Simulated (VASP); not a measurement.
# HfW2 (Fd-3m) in VASP: a series of runs

HfW2 is run at these levels: PBEsol; tasks: single point.

Everything below comes from runs of VASP 6.6.1. Logs are shortened: lines on timing, memory, paths and dates and some standing lists are left out, and cuts for length are marked.

### Step 1. The cell of the first run

It takes space group Fd-3m (No. 227, cubic). The conventional cell has a = 7.388 Å, b = 7.388 Å, c = 7.388 Å, α = 90.00°, β = 90.00°, γ = 90.00°. Hf (site symmetry -43m) has 12 W at 3.06 Å and 4 Hf at 3.20 Å within 4.0 Å. W (site symmetry -3m) has 6 W at 2.61 Å and 6 Hf at 3.06 Å within 3.4 Å.

### Step 2. Single point, PBEsol (16.80 Å³/atom)

The input, INCAR:

```
PREC = Accurate
ENCUT = 520
EDIFF = 1E-7
ISMEAR = 0
SIGMA = 0.1
LREAL = F
LASPH = T
NELM = 100
ALGO = Fast
ISIF = 2
LWAVE = F
LCHARG = F
GGA = PS
NBANDS = 47
```

The input, KPOINTS:

```
Automatic mesh
0
Gamma
  8 8 8
```

The input, POSCAR:

```
HfW2
1.0
    0.0000000000      3.6938702490      3.6938702490
    3.6938702490      0.0000000000      3.6938702490
    3.6938702490      3.6938702490      0.0000000000
Hf W
2 4
Direct
    0.5000000000      0.5000000000      0.5000000000
    0.7500000000      0.7500000000      0.7500000000
    0.1250000000      0.1250000000      0.1250000000
    0.6250000000      0.1250000000      0.1250000000
    0.1250000000      0.1250000000      0.6250000000
    0.1250000000      0.6250000000      0.1250000000
```

Potentials or basis: VASP PAW PBE potentials, release 64 (Hf_pv, W_sv).

Command:

```
$ cat potpaw_PBE.64/Hf_pv/POTCAR potpaw_PBE.64/W_sv/POTCAR > POTCAR
$ mpirun -np 1 vasp_std > vasp.out
```

OUTCAR:

```text
PREC = Accurate
   ENCUT = 520
   EDIFF = 1E-7
   ISMEAR = 0
   LREAL = F
   LASPH = T
   NELM = 100
   ISIF = 2
   GGA = PS

 ion  position               nearest neighbor table
   1  0.500  0.500  0.500-   6 3.06   4 3.06   3 3.06   5 3.06   5 3.06   5 3.06   3 3.06   4 3.06
                             6 3.06   4 3.06   3 3.06   6 3.06   2 3.20   2 3.20   2 3.20   2 3.20
   2  0.750  0.750  0.750-   5 3.06   3 3.06   4 3.06   6 3.06   4 3.06   6 3.06   3 3.06   6 3.06
                             5 3.06   3 3.06   5 3.06   4 3.06   1 3.20   1 3.20   1 3.20   1 3.20
   3  0.125  0.125  0.125-   4 2.61   5 2.61   6 2.61   5 2.61   6 2.61   4 2.61   1 3.06   2 3.06
                             1 3.06   2 3.06   1 3.06   2 3.06
   4  0.625  0.125  0.125-   3 2.61   5 2.61   6 2.61   3 2.61   5 2.61   6 2.61   2 3.06   1 3.06
                             2 3.06   1 3.06   1 3.06   2 3.06
   5  0.125  0.125  0.625-   3 2.61   3 2.61   4 2.61   6 2.61   6 2.61   4 2.61   1 3.06   2 3.06
                             1 3.06   2 3.06   1 3.06   2 3.06
   6  0.125  0.625  0.125-   3 2.61   5 2.61   3 2.61   4 2.61   5 2.61   4 2.61   1 3.06   2 3.06
                             2 3.06   1 3.06   1 3.06   2 3.06

  LATTYP: Found a face centered cubic cell.
 ALAT       =     7.3877404980

  Lattice vectors:

 A1 = (   0.0000000000,   3.6938702490,   3.6938702490)
 A2 = (   3.6938702490,   0.0000000000,   3.6938702490)
 A3 = (   3.6938702490,   3.6938702490,   0.0000000000)

Analysis of symmetry for initial positions (statically):
=====================================================================
 Subroutine PRICEL returns:
 Original cell was already a primitive cell.

 Routine SETGRP: Setting up the symmetry group for a
 face centered cubic supercell.

 Subroutine GETGRP returns: Found 48 space group operations
 (whereof 24 operations were pure point group operations)
 out of a pool of 48 trial point group operations.

The static configuration has the point symmetry T_d .
 The point group associated with its full space group is O_h .

Analysis of symmetry for dynamics (positions and initial velocities):
=====================================================================
 Subroutine PRICEL returns:
 Original cell was already a primitive cell.

 Routine SETGRP: Setting up the symmetry group for a
 face centered cubic supercell.

 Subroutine GETGRP returns: Found 48 space group operations
 (whereof 24 operations were pure point group operations)
 out of a pool of 48 trial point group operations.

The dynamic configuration has the point symmetry T_d .
 The point group associated with its full space group is O_h .

 Subroutine INISYM returns: Found 48 space group operations
 (whereof 24 operations are pure point group operations),
 and found     1 'primitive' translations

----------------------------------------------------------------------------------------

                                     Primitive cell

  volume of cell :     100.8033

  direct lattice vectors                    reciprocal lattice vectors
     0.000000000  3.693870249  3.693870249    -0.135359384  0.135359384  0.135359384
     3.693870249  0.000000000  3.693870249     0.135359384 -0.135359384  0.135359384
     3.693870249  3.693870249  0.000000000     0.135359384  0.135359384 -0.135359384

  length of vectors
     5.223921404  5.223921404  5.223921404     0.234449330  0.234449330  0.234449330

  position of ions in fractional coordinates (direct lattice)
     0.500000000  0.500000000  0.500000000
     0.750000000  0.750000000  0.750000000
     0.125000000  0.125000000  0.125000000
     0.625000000  0.125000000  0.125000000
     0.125000000  0.125000000  0.625000000
     0.125000000  0.625000000  0.125000000

  ion indices of the primitive-cell ions
   primitive index   ion index
                 1           1
                 2           2
                 3           3
                 4           4
                 5           5
                 6           6

----------------------------------------------------------------------------------------

 KPOINTS: Automatic mesh

Automatic generation of k-mesh.
 Grid dimensions read from file:
 generate k-points for:    8    8    8

 Generating k-lattice:

  Cartesian coordinates                     Fractional coordinates (reciprocal lattice)
    -0.016919923  0.016919923  0.016919923     0.125000000  0.000000000  0.000000000
     0.016919923 -0.016919923  0.016919923     0.000000000  0.125000000  0.000000000
     0.016919923  0.016919923 -0.016919923     0.000000000  0.000000000  0.125000000

  Length of vectors
     0.029306166  0.029306166  0.029306166

  Shift w.r.t. Gamma in fractional coordinates (k-lattice)
     0.000000000  0.000000000  0.000000000

 Subroutine IBZKPT returns following result:
 ===========================================

 Found     29 irreducible k-points:

 Following reciprocal coordinates:
            Coordinates               Weight
  0.000000  0.000000  0.000000      1.000000
  0.125000  0.000000  0.000000      8.000000
  0.250000  0.000000  0.000000      8.000000
  0.375000  0.000000  0.000000      8.000000
  0.500000  0.000000  0.000000      4.000000
  0.125000  0.125000  0.000000      6.000000
[... 16 lines left out ...]
  0.500000  0.250000  0.125000     48.000000
 -0.375000  0.250000  0.125000     24.000000
 [... further k-points ...]
   k-points           NKPTS =     29   k-points in BZ     NKDIM =     29   number of bands    NBANDS=     47
   number of dos      NEDOS =    301   number of ions     NIONS =      6
   total plane-waves  NPLWV =  64000
   dimension x,y,z NGX =    40 NGY =   40 NGZ =   40
   dimension x,y,z NGXF=    80 NGYF=   80 NGZF=   80
   ions per type =               2   4
   NGX,Y,Z   is equivalent  to a cutoff of  12.73, 12.73, 12.73 a.u.
   NGXF,Y,Z  is equivalent  to a cutoff of  25.46, 25.46, 25.46 a.u.
 SYSTEM =  unknown system
   PREC   = accura    normal or accurate (medium, high low for compatibility)
   ISTART =      0    job   : 0-new  1-cont  2-samecut
   ICHARG =      2    charge: 1-file 2-atom 10-const
   ISPIN  =      1    spin polarized calculation?
   LNONCOLLINEAR =      F non collinear calculations
   LSORBIT =      F    spin-orbit coupling
   LASPH  =      T    aspherical Exc in radial PAW
   ENCUT  =  520.0 eV  38.22 Ry    6.18 a.u.   9.71  9.71  9.71*2*pi/ulx,y,z
   NELM   =    100;   NELMIN=  2; NELMDL= -5     # of ELM steps
   EDIFF  = 0.1E-06   stopping-criterion for ELM
   LREAL  =      F    real-space projection
   EDIFFG = 0.1E-05   stopping-criterion for IOM
   NSW    =      0    number of steps for IOM
   IBRION =     -1    ionic relax: 0-MD 1-quasi-New 2-CG
   NFREE  =      0    steps in history (QN), initial steepest desc. (CG)
   ISIF   =      2    stress and relaxation
   ISYM   =      2    0-nonsym 1-usesym 2-fastsym
   POTIM  = 0.5000    time-step for ionic-motion
   TEBEG  =    0.0;   TEEND  =   0.0 temperature during run
   PSTRESS=    0.0 pullay stress
   NELECT =      76.0000    total number of electrons
   NUPDOWN=      -1.0000    fix difference up-down
   EMIN   =  10.00;   EMAX   =-10.00  energy-range for DOS
   EFERMI =   0.00;   METHOD = LEGACY
   ISMEAR =     0;   SIGMA  =   0.10  broadening in eV -4-tet -1-fermi 0-gaus
   EFERMI_NEDOS =   21; number of points for ismear=-14 and -15
   IALGO  =     68    algorithm
   IMIX   =      4    mixing-type and parameters
     AMIX     =   0.40;   BMIX     =  1.00
     AMIX_MAG =   1.60;   BMIX_MAG =  1.00
  volume/ion in A,a.u.               =      16.80       113.38
  Fermi-wavevector in a.u.,A,eV,Ry     =   1.490005  2.815701 30.206497  2.220115
  Thomas-Fermi vector in A             =   2.602842
   LORBIT       =      0    0 simple, 1 ext, 2 COOP (PROOUT), +10 PAW based schemes
   GGA     = PS    functional components
   LHFCALC =     F    Hartree Fock is set to
   AEXX    =    0.0000 exact exchange contribution
   IVDW    =     0    specifies the selected vdW correction
   LEPSILON=     F    determine dielectric tensor
   LRPA    =     F    only Hartree local field effects (RPA)
 non-spin polarized calculation
 RMM-DIIS sequential band-by-band and
 Gauss-broadening in eV      SIGMA  =   0.10
  energy-cutoff  :      520.00
  volume of cell :      100.80
 maximum number of plane-waves:      2733
   NGX = 19   NGY = 19   NGZ = 19

 number of electron      76.0000010 magnetization

 Free energy of the ion-electron system (eV)
  ---------------------------------------------------
  ext. energy  EPLUGINS =         0.00000000
  ---------------------------------------------------
  free energy    TOTEN  =       -76.87437156 eV

  energy without entropy =      -76.86033230  energy(sigma->0) =      -76.86735193

 E-fermi :   8.8126     XC(G=0): -13.1600

 val. band max:        8.7021033334   @ k =  -0.2500   0.3750   0.1250
 cond. band min:       8.8256338341   @ k =   0.3750   0.2500   0.0000
 fundamental gap:      0.1235305007
 Fermi energy:         8.8125686905

 k-point     1 :       0.0000    0.0000    0.0000
  band No.  band energies     occupation
      1     -64.6036      2.00000
      2     -64.3868      2.00000
      3     -64.3868      2.00000
      4     -64.3868      2.00000
      5     -30.2902      2.00000
      6     -29.3135      2.00000
[... 39 lines left out ...]
     46      11.7614      0.00000
     47      13.1850      0.00000

 k-point     2 :       0.1250    0.0000    0.0000
  band No.  band energies     occupation
      1     -64.5975      2.00000
      2     -64.3930      2.00000
      3     -64.3868      2.00000
      4     -64.3868      2.00000
      5     -30.2422      2.00000
      6     -29.2999      2.00000
[... 39 lines left out ...]
     46      11.5544      0.00000
     47      13.1931      0.00000

 k-point     3 :       0.2500    0.0000    0.0000
  band No.  band energies     occupation
      1     -64.5812      2.00000
      2     -64.4098      2.00000
      3     -64.3868      2.00000
      4     -64.3868      2.00000
      5     -30.1181      2.00000
      6     -29.2494      2.00000
[... 39 lines left out ...]
     46      11.6976      0.00000
     47      13.0193      0.00000

 k-point     4 :       0.3750    0.0000    0.0000
  band No.  band energies     occupation
      1     -64.5607      2.00000
      2     -64.4307      2.00000
      3     -64.3868      2.00000
      4     -64.3868      2.00000
      5     -29.9815      2.00000
      6     -29.1931      2.00000
[... 939 lines left out ...]
     46      12.2794      0.00000
     47      12.7561      0.00000

 k-point    23 :       0.5000    0.2500    0.1250
  band No.  band energies     occupation
      1     -64.5459      2.00000
      2     -64.4457      2.00000
      3     -64.3868      2.00000
      4     -64.3868      2.00000
      5     -29.8571      2.00000
      6     -29.2622      2.00000
[... 39 lines left out ...]
     46      12.3957      0.00000
     47      12.4651      0.00000

 k-point    24 :      -0.3750    0.2500    0.1250
  band No.  band energies     occupation
      1     -64.5342      2.00000
      2     -64.4575      2.00000
      3     -64.3868      2.00000
      4     -64.3868      2.00000
      5     -29.7875      2.00000
      6     -29.2313      2.00000
[... 39 lines left out ...]
     46      12.1628      0.00000
     47      12.3833      0.00000

 [... further k-points ...]

------------------------ aborting loop because EDIFF is reached ----------------------------------------

  FORCE on cell =-STRESS in cart. coord.  units (eV):
  Direction    XX          YY          ZZ          XY          YZ          ZX
  --------------------------------------------------------------------------------------
  -------------------------------------------------------------------------------------
  Total       10.3704367     10.3704367     10.3704367      0.0000000      0.0000000      0.0000000
  in kB      164.8286581    164.8286581    164.8286581      0.0000000      0.0000000      0.0000000
  external PRESSURE =     164.8286581 kB  Pullay stress =       0.0000000 kB

 VOLUME and BASIS-vectors are now :
 -----------------------------------------------------------------------------
  energy-cutoff  :      520.00
  volume of cell :      100.80
      direct lattice vectors                 reciprocal lattice vectors
     0.000000000  3.693870249  3.693870249    -0.135359384  0.135359384  0.135359384
     3.693870249  0.000000000  3.693870249     0.135359384 -0.135359384  0.135359384
     3.693870249  3.693870249  0.000000000     0.135359384  0.135359384 -0.135359384

 POSITION                                       TOTAL-FORCE (eV/Angst)
 -----------------------------------------------------------------------------------
      3.69387      3.69387      3.69387         0.000000      0.000000      0.000000
      5.54081      5.54081      5.54081        -0.000000     -0.000000     -0.000000
      0.92347      0.92347      0.92347         0.000000     -0.000000     -0.000000
      0.92347      2.77040      2.77040         0.000000     -0.000000     -0.000000
      2.77040      2.77040      0.92347         0.000000     -0.000000     -0.000000
      2.77040      0.92347      2.77040         0.000000     -0.000000     -0.000000
 -----------------------------------------------------------------------------------
    total drift:                                0.000000     -0.000000      0.000000

  FREE ENERGIE OF THE ION-ELECTRON SYSTEM (eV)
  ---------------------------------------------------
  free  energy   TOTEN  =       -76.8743715555 eV

  energy  without entropy=      -76.8603322976  energy(sigma->0) =      -76.86735193
```

Run time: 4 min. Hardware: 1 thread of Intel Xeon Platinum 8488C (Sapphire Rapids), shared host; peak memory 0.3 GiB.

What came out:

```
Free energy            : -76.8744 eV
Pressure               : 16.5 GPa
Band gap on the k mesh : zero (bands 38 and 39 overlap by 1.70 eV)
```

Caveat: the cell stands under pressure; the PAW data sets were made with another functional, which shifts forces and pressure a little; spin-orbit coupling is left out, which moves the levels of the heavy elements.

### Step 3. Single point, PBEsol (17.34 Å³/atom)

This run uses another cell than the first one, of 17.34 Å³/atom.

The input, INCAR:

```
SYSTEM = HfW2
  PREC = Accurate
  ENCUT = 520
  EDIFF = 1E-6
  ISMEAR = 0
  SIGMA = 0.1
  LREAL = .False.
  LASPH = .True.
  NELM = 80
  ALGO = Fast
  ISIF = 2
  LWAVE = .False.
  LCHARG = .False.
  GGA = PS
  NBANDS = 47
```

The input, KPOINTS:

```
regular mesh
0
Gamma
  8 8 8
  0 0 0
```

POSCAR, as its differences from that of step 2:

```diff
@@ -2,5 +2,5 @@
 1.0
-    0.0000000000      3.6938702490      3.6938702490
-    3.6938702490      0.0000000000      3.6938702490
-    3.6938702490      3.6938702490      0.0000000000
+    0.0000000000      3.7327559513      3.7327559513
+    3.7327559513      0.0000000000      3.7327559513
+    3.7327559513      3.7327559513      0.0000000000
 Hf W
```

Potentials or basis: VASP PAW PBE potentials, release 64 (Hf_pv, W_sv).

Command:

```
$ cat potpaw_PBE.64/Hf_pv/POTCAR potpaw_PBE.64/W_sv/POTCAR > POTCAR
$ mpirun -np 1 vasp_std > vasp.out
```

Run time: 3.6 min. Hardware: 1 thread of Intel Xeon Platinum 8488C (Sapphire Rapids), shared host; peak memory 0.3 GiB.

It converged, with:

```
Free energy            : -77.1157 eV
Pressure               : 7.7 GPa
Band gap on the k mesh : zero (bands 38 and 39 overlap by 1.67 eV)
```

Levels at points of the mesh, in eV from the Fermi level:
```
           k point  band 36  band 37  band 38  band 39  band 40  band 41
(0.00, 0.00, 0.00)     0.22     0.22     1.31     1.31     1.31     1.98
(0.50, 0.00, 0.00)    -1.13    -1.06    -1.06     1.68     1.68     1.95
(0.50, 0.50, 0.00)    -1.44    -1.28    -1.28    -0.36    -0.36     1.81
```

Caveat: the cell stands under pressure; the PAW data sets were made with another functional, which shifts forces and pressure a little; spin-orbit coupling is left out, which moves the levels of the heavy elements.

(Part 1 of 3 ends here.)

The gap in the log of VASP goes by the Fermi energy; the results here count the filled bands.